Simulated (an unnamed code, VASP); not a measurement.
## NaNiO2: VASP beside the unnamed code

One calculation is typed for both programs; each brings its own data sets. How far apart do they land? The cell is taken from a series of runs on this material, whose earlier steps may have relaxed, scaled, displaced or heated it; both programs get it as it stands.

Program: the unnamed code. Level of theory: plane waves, with VASP 6.6.1 beside it; B3LYP. Results are calculated unless marked as measured.

## (1) Starting point

The structure is monoclinic, space group C2/m (No. 12). Conventional cell: a = 5.330 Å, b = 2.860 Å, c = 5.590 Å, α = 90.00°, β = 110.50°, γ = 90.00°. Na has 6 O at 2.29 to 2.34 Å nearest. Ni has 6 O at 1.95 to 2.17 Å nearest. Nearest to O lie 3 Ni at 1.95 to 2.17 Å and 3 Na at 2.29 to 2.34 Å. Farther neighbours and most contacts between anions are not listed.

## (2) the unnamed code: single point, B3LYP

The unnamed code runs on its default PAW (the set named soft_2) files.

A single point takes one fixed geometry, so differences don't come from the geometry; what else differs is listed under the comparison.

input.yaml

```yaml
crystal:
  lattice:
    - [0.0, -2.86, 0.0]
    - [5.33, 0.0, 0.0]
    - [-1.957659261, 0.0, 5.235997538]
  atoms:
    - { symbol: Na, position: [0.0, 0.5, 0.5] }
    - { symbol: Na, position: [0.5, 0.0, 0.5] }
    - { symbol: Ni, position: [0.0, 0.0, 0.0], spin: 2.0 }
    - { symbol: Ni, position: [0.5, 0.5, 0.0], spin: 2.0 }
    - { symbol: O, position: [0.0, 0.278, 0.795] }
    - { symbol: O, position: [0.5, 0.778, 0.795] }
    - { symbol: O, position: [0.0, 0.722, 0.205] }
    - { symbol: O, position: [0.5, 0.222, 0.205] }
magnetization:
  spin_polarized: true
kpoints:
  mp_grid: { grid: [7, 4, 4] }
hamiltonian:
  xc: b3lyp
scf:
  occupations: { method: fermi_dirac, width: 0.05 }
output:
  eigenvalues: true
```

Command:

```bash
$ dft run input.yaml --threads 4 --pin off --max-ram 8192MiB --backend cpu --events-out ev --progress --plain --runs-dir out
```

Numbers of over 12 decimals in the logs are rounded to 6 here.

The log of the run:

```text
Engine: dft, aarch64-unknown-linux-gnu
Pseudopotentials: kind: paw
Pseudopotential: Na, paw, valence charge 9, recommended cutoff 420 eV (normal), Na.paw
Pseudopotential: Ni, paw, valence charge 18, recommended cutoff 420 eV (normal), Ni.paw
Pseudopotential: O, paw, valence charge 6, recommended cutoff 420 eV (normal), O.paw
Functional definition: B3LYP
  parameter a0 = 0.2
  parameter ax = 0.72
  parameter ac = 0.81
  exchange = (1 - a0 - ax)*slater_x + ax*b88_x + a0*exact_x
  correlation = (1 - ac)*vwn_rpa_c + ac*lyp_c
Crystal: 8 atoms, lattice volume = 79.816 Å³
Basis set: ecut = 420 eV, 1567 PW (Γ), exchange–correlation on 40×72×80 points (8 copies of the dense FFT grid, shifted against one another)
Bands: 50, of which v1, the nominal top of the filled ones, is band 39 counted from 1 (38 counted from 0)
Symmetry: 8 space group operations
Space group: C2/m (ITA 12), of the structure as read, at distance tolerance 4.3e-5 Å
Magnetic group: BNS 12.58 (UNI 65), of the structure as read, at distance tolerance 4.3e-5 Å
k-points: 40 of 112
Non-local potential: Na, projectors of the file, l = 0: 3, l = 1: 2, l = 2: 1
Non-local potential: Ni, projectors of the file, l = 0: 3, l = 1: 2, l = 2: 3, l = 3: 1
Non-local potential: O, projectors of the file, l = 0: 2, l = 1: 2, l = 2: 1
PAW form: soft (Blöchl's): semilocal exchange-correlation on the pseudo side does not see the compensation charge
PAW frozen core: Na, regenerated for the run's functional, and the local potential with it (the file was generated under x = pbe(κ = 0.804, μ = 0.219515), c = pbe(β = 0.066725))
PAW frozen core: Ni, regenerated for the run's functional, and the local potential with it (the file was generated under x = pbe(κ = 0.804, μ = 0.219515), c = pbe(β = 0.066725))
PAW frozen core: O, regenerated for the run's functional, and the local potential with it (the file was generated under x = pbe(κ = 0.804, μ = 0.219515), c = pbe(β = 0.066725))
PAW one-centre angular grid: Na, 110 points (default); XC on 64 Gauss nodes
PAW one-centre angular grid: Ni, 590 points (default); XC on 64 Gauss nodes
PAW one-centre angular grid: O, 110 points (default); XC on 64 Gauss nodes
Initial density: superposition of atomic densities (chi_scale 0.1, normalization cell, long waves kept (reshape's long-wave potential 0.10 eV rms))
Starting moments: Σ|m| = 4 μB on 2 of 8 sites
Initial wavefunctions: pseudopotential atomic-orbital guess
Functional: x = 0.1 slater + 0.9 b88, c = 0.19 vwn_rpa + 0.81 lyp, warm-up for x = 0.08 slater + 0.72 b88 + 0.2 exact, c = 0.19 vwn_rpa + 0.81 lyp
iter 1 solved again at ethr=5.92e-2 eV; its pass at ethr=1.00e-1 eV (dr2=4.62e1 eV) is discarded
SCF iter   1: F=—  HF=-16954.463230 eV  |F-HF|=—  |Δ(HF+E_count)|=         —  Δρ=2.42e-1 (↑5.97e-2 ↓2.42e-1)  dr2=4.55e1  dr2_m=8.39e0  M=1.590 μB ∫|m|=1.622 μB  β_m=0.30  ethr=5.92e-2  ⟨swp⟩=2.1  Hψ=19051  notcnv=0
preconditioner: auto → Kerker (q_TF=auto, 2.718 Å⁻¹)  [metal: Δε(μ)=0.015 eV  Ē_g=17.601 eV  σ=0.050 eV  W_gap=0.08  n_scr=30 (ndim 8)  ℏωp=31.7 eV  f_vac=0.000  D(μ)=3.99/eV (n_scr^D=36)]
spin=Collinear: Kerker preconditioning applied to the charge; magnetization (m = ρ↑ − ρ↓) channel mixes plain (no charge-response kernel on spin).
SCF iter   2: F=—  HF=-16949.900014 eV  |F-HF|=—  |Δ(HF+E_count)|=    4.56e0  Δρ=9.68e-2 (↑9.68e-2 ↓5.42e-2)  dr2=6.35e0  dr2_m=1.67e0  M=2.003 μB ∫|m|=2.082 μB  β_m=0.30  ethr=5.84e-2  ⟨swp⟩=3.0  Hψ=8798  notcnv=0
SCF iter   3: F=—  HF=-16949.217255 eV  |F-HF|=—  |Δ(HF+E_count)|=   6.83e-1  Δρ=5.01e-2 (↑4.40e-2 ↓5.01e-2)  dr2=1.54e0  dr2_m=9.81e-1  M=1.999 μB ∫|m|=2.051 μB  β_m=0.30  ethr=8.14e-3  ⟨swp⟩=3.1  Hψ=8637  notcnv=0  defer=3
SCF iter   4: F=—  HF=-16949.009422 eV  |F-HF|=—  |Δ(HF+E_count)|=   2.08e-1  Δρ=2.75e-2 (↑2.33e-2 ↓2.75e-2)  dr2=2.50e-1  dr2_m=4.20e-1  M=2.000 μB ∫|m|=2.058 μB  β_m=0.30  ethr=1.98e-3  ⟨swp⟩=4.2  Hψ=10897  notcnv=0  defer=26
SCF iter   5: F=—  HF=-16949.034864 eV  |F-HF|=—  |Δ(HF+E_count)|=   2.54e-2  Δρ=2.94e-2 (↑2.94e-2 ↓1.10e-2)  dr2=6.15e-1  dr2_m=2.31e-1  M=2.000 μB ∫|m|=2.063 μB  β_m=1.00  ethr=3.20e-4  ⟨swp⟩=3.8  Hψ=10183  notcnv=0  defer=30
SCF iter   6: F=—  HF=-16948.942602 eV  |F-HF|=—  |Δ(HF+E_count)|=   9.23e-2  Δρ=8.25e-3 (↑4.13e-3 ↓8.25e-3)  dr2=5.94e-2  dr2_m=7.53e-3  M=2.000 μB ∫|m|=2.072 μB  β_m=0.30  ethr=3.20e-4  ⟨swp⟩=4.4  Hψ=10109  notcnv=0  defer=24
SCF iter   7: F=—  HF=-16948.979172 eV  |F-HF|=—  |Δ(HF+E_count)|=   3.66e-2  Δρ=8.02e-3 (↑2.75e-3 ↓8.02e-3)  dr2=4.23e-2  dr2_m=9.28e-3  M=2.000 μB ∫|m|=2.067 μB  β_m=0.30  ethr=7.62e-5  ⟨swp⟩=3.9  Hψ=10690  notcnv=0  defer=14
Mixer restart at iter 7: flushing history
spin-set hold released at iteration 7 (site moments contracting): the magnetisation degrees of freedom join the quasi-Newton model from the next iteration; the mixer history was flushed
[...]
SCF iter   2: F=—  HF=-16949.222767 eV  |F-HF|=—  |Δ(HF+E_count)|=   2.58e-5  Δρ=1.28e-4 (↑1.28e-4 ↓9.27e-5)  dr2=2.13e-4  dr2_m=5.89e-6  M=2.000 μB ∫|m|=2.175 μB  β_m=0.60  ethr=1.28e-8  ⟨swp⟩=3.3  Hψ=15858  notcnv=0
[...]
SCF iter  13: F=-16949.225140 eV  HF=-16949.225140 eV  |F-HF|=7.38e-8  |Δ(HF+E_count)|=   6.90e-6  Δρ=1.80e-5 (↑1.80e-5 ↓1.28e-5)  dr2=1.86e-7  dr2_m=1.47e-7  M=2.000 μB ∫|m|=2.193 μB  ethr=3.79e-10  ⟨swp⟩=5.0  Hψ=12206  notcnv=0
SCF 4 stopped early in 13 iterations: F = -16949.225140 eV  dr2 = 1.86e-7
hybrid outer 3: dexx = +3.786e-3 eV, tail = 6.29e-4 eV, Δε = 6.17e-2 eV (about 5.84e-3 eV left of the loop's levels)
Frozen-core exchange: fock
SCF iter   1: F=—  HF=-16949.225137 eV  |F-HF|=—  |Δ(HF+E_count)|=         —  Δρ=2.63e-5 (↑2.63e-5 ↓2.30e-5)  dr2=2.89e-7  dr2_m=3.98e-7  M=2.000 μB ∫|m|=2.193 μB  β_m=0.30  ethr=4.65e-8  ⟨swp⟩=3.8  Hψ=9247  notcnv=0
preconditioner: auto → none  [insulator: Δε(μ)=1.945 eV  Ē_g=19.710 eV  σ=0.050 eV  W_gap=1.00  n_scr=30 (ndim 8)  ℏωp=31.7 eV  f_vac=0.068  D(μ)=0.00/eV (n_scr^D=0)]
SCF iter   2: F=—  HF=-16949.225137 eV  |F-HF|=—  |Δ(HF+E_count)|=   6.09e-7  Δρ=2.25e-5 (↑1.89e-5 ↓2.25e-5)  dr2=1.23e-7  dr2_m=2.96e-7  M=2.000 μB ∫|m|=2.193 μB  β_m=0.51  ethr=1.42e-10  ⟨swp⟩=4.1  Hψ=10629  notcnv=0
SCF iter   3: F=—  HF=-16949.225138 eV  |F-HF|=—  |Δ(HF+E_count)|=   2.48e-7  Δρ=2.13e-5 (↑2.13e-5 ↓1.12e-5)  dr2=8.49e-8  dr2_m=1.87e-7  M=2.000 μB ∫|m|=2.193 μB  β_m=0.75  ethr=7.72e-11  ⟨swp⟩=3.3  Hψ=8645  notcnv=0  defer=3
SCF iter   4: F=—  HF=-16949.225138 eV  |F-HF|=—  |Δ(HF+E_count)|=   1.63e-7  Δρ=2.12e-5 (↑4.69e-6 ↓2.12e-5)  dr2=2.88e-7  dr2_m=9.51e-8  M=2.000 μB ∫|m|=2.192 μB  β_m=0.88  ethr=7.19e-11  ⟨swp⟩=4.0  Hψ=10186  notcnv=0
SCF iter   5: F=-16949.225138 eV  HF=-16949.225138 eV  |F-HF|=2.10e-8  |Δ(HF+E_count)|=   3.87e-8  Δρ=8.34e-6 (↑8.34e-6 ↓3.21e-6)  dr2=3.43e-8  dr2_m=1.97e-8  M=2.000 μB ∫|m|=2.192 μB  ethr=7.19e-11  ⟨swp⟩=4.0  Hψ=10071  notcnv=0
SCF 5 converged in 5 iterations: F = -16949.225138 eV  dr2 = 3.43e-8
hybrid outer 4: dexx = +1.894e-6 eV, tail = 1.49e-6 eV, magnetization grown 1.0655 times (not accepted), Δε = 1.22e-3 eV (about 5.02e-4 eV left of the loop's levels)
Frozen-core exchange: fock
SCF iter   1: F=—  HF=-16949.225138 eV  |F-HF|=—  |Δ(HF+E_count)|=         —  Δρ=1.24e-5 (↑1.24e-5 ↓4.71e-6)  dr2=5.28e-8  dr2_m=4.53e-8  M=2.000 μB ∫|m|=2.192 μB  β_m=0.30  ethr=1.16e-9  ⟨swp⟩=3.6  Hψ=8263  notcnv=0
preconditioner: auto → none  [insulator: Δε(μ)=1.946 eV  Ē_g=19.710 eV  σ=0.050 eV  W_gap=1.00  n_scr=30 (ndim 8)  ℏωp=31.7 eV  f_vac=0.068  D(μ)=0.00/eV (n_scr^D=0)]
SCF iter   2: F=—  HF=-16949.225138 eV  |F-HF|=—  |Δ(HF+E_count)|=   4.70e-9  Δρ=9.68e-6 (↑6.29e-6 ↓9.68e-6)  dr2=2.31e-8  dr2_m=4.46e-8  M=2.000 μB ∫|m|=2.192 μB  β_m=0.38  ethr=6.36e-11  ⟨swp⟩=3.0  Hψ=8613  notcnv=0
iter 3 solved again at ethr=2.24e-12 eV; its pass at ethr=2.43e-11 eV (dr2=1.75e-9 eV) is discarded
SCF iter   3: F=-16949.225138 eV  HF=-16949.225138 eV  |F-HF|=6.32e-9  |Δ(HF+E_count)|=   1.14e-8  Δρ=7.39e-6 (↑7.39e-6 ↓5.70e-6)  dr2=3.44e-9  dr2_m=3.09e-8  M=2.000 μB ∫|m|=2.192 μB  ethr=2.24e-12  ⟨swp⟩=2.5  Hψ=15217  notcnv=0
SCF 6 converged in 3 iterations: F = -16949.225138 eV  dr2 = 3.44e-9
hybrid outer 5: dexx = +2.586e-8 eV, tail = 1.93e-7 eV, Δε = 1.38e-4 eV (about 4.16e-4 eV left of the loop's levels)
this state was not tested for a lower state beside it, because the functional holds exact exchange (a hybrid, or Hartree-Fock), whose exchange loop this test does not read (fock_operator); the stability check (scf.self_checks: high) cannot read this state: a pseudopotential is PAW: the check reads norm-conserving sets alone
hybrid SCF converged: 5 outer / 35 inner (+18 warm-up), last move |dexx| = 2.59e-8 eV, tail = 1.93e-7 eV
Magnetization: 2.0000 μB (40.0000 up, 38.0000 down)
Absolute magnetization: 2.2000 μB (∫|ρ↑−ρ↓|, with the PAW one-centre terms)
Spin contamination: 0.0372 ħ² per cell (⟨S²⟩ above its minimum at these occupations)
Per-site moments (μB) at R_I (Å): [(0.00158558, 0.945011), (0.00158558, 0.945011), (0.862318, 0.805007), (0.862318, 0.805007), (0.056206, 0.805007), (0.056206, 0.805007), (0.056206, 0.805007), (0.056206, 0.805007)]
Free energy (F): -16949.225138 eV
Frozen-core exchange: fock
Harris-Foulkes:  -16949.225138 eV  (|F-HF|=6.32e-9)
Internal energy: -16949.225138 eV  (E = F + TS)
E sigma→0 (E₀):  -16949.225138 eV
Fermi energy:    8.973161 eV
--- Per-component energies (eV) ---
  E_band       = -1395.365161
  E_kinetic    = 1496.239931
  E_local      = -12381.522121  (includes V_loc(G=0)·N_el)
  E_nonlocal   = 1681.501895
  E_hartree    = 4986.353284
  E_xc         = -443.172925
  E_vxc        = -564.832940  (∫ρ·V_xc dr)
  E_exx        = -310.478443  (= α·E_x^exact, valence–valence)
  E_paw        = -4226.161000  (= ΣΔE_a)
  E_vpaw       = -978.515650  (= ΣTr[D̂ρ^β])
  E_aug_tail   = 0.010253  (compensation charges beyond the density's cutoff)
  E_ewald      = -7751.642217
  E_core_change = -0.353796  (= ΣΔE_core)
  E_smearing   = -0.000000  (= −TS)
  E_closure    = -0.000000  (closes the sum)
  Σ components = -16949.225138   (vs F -16949.225138, Δ=0.00e0)
--- Band table (eV; the first three rows and the last of 80) ---
  k-point 0 ↑: bands = [... 35 lower, 6.4161, 6.6921, 6.7700, 7.5457, 7.9270, 10.9021, 10.9169, 14.3149, ... 7 higher]
  k-point 1 ↑: bands = [... 35 lower, 6.0899, 6.6212, 6.7316, 7.3897, 7.9666, 10.8940, 10.9502, 15.0504, ... 7 higher]
  k-point 2 ↑: bands = [... 35 lower, 5.8779, 6.5712, 6.6936, 7.2329, 8.0033, 10.8859, 10.9827, 16.5778, ... 7 higher]
  k-point 39 ↓: bands = [... 35 lower, 5.9998, 6.2914, 6.2914, 11.5460, 11.5460, 11.9943, 11.9943, 18.1488, ... 7 higher]
```

Run time: 2.2 min. Hardware: 4 threads of Arm Neoverse V2, shared host; peak memory 3 GiB.

In the SCF lines HF is the Harris–Foulkes energy and dr2 the Hartree energy of the density residual, in eV; the loop may stop once dr2 is under the threshold and the program's other checks hold. Hψ counts applications of the Hamiltonian.

[end of part 1 of 2]

[Lines on the potential files, build, host, timing and source positions are cut from VASP's logs without a mark.]

[Logs are printed without paths, hosts, clocks, repeated set-up lines and the standing remarks that a program may print on its own settings, such as how far it seeks lower states.]

[Hosts, paths, dates, database ids (printed as entryN), source tags and the programs' standing remarks are cut or masked in the printed files.]

[VASP runs that did not converge can be left out without a line of their own.]
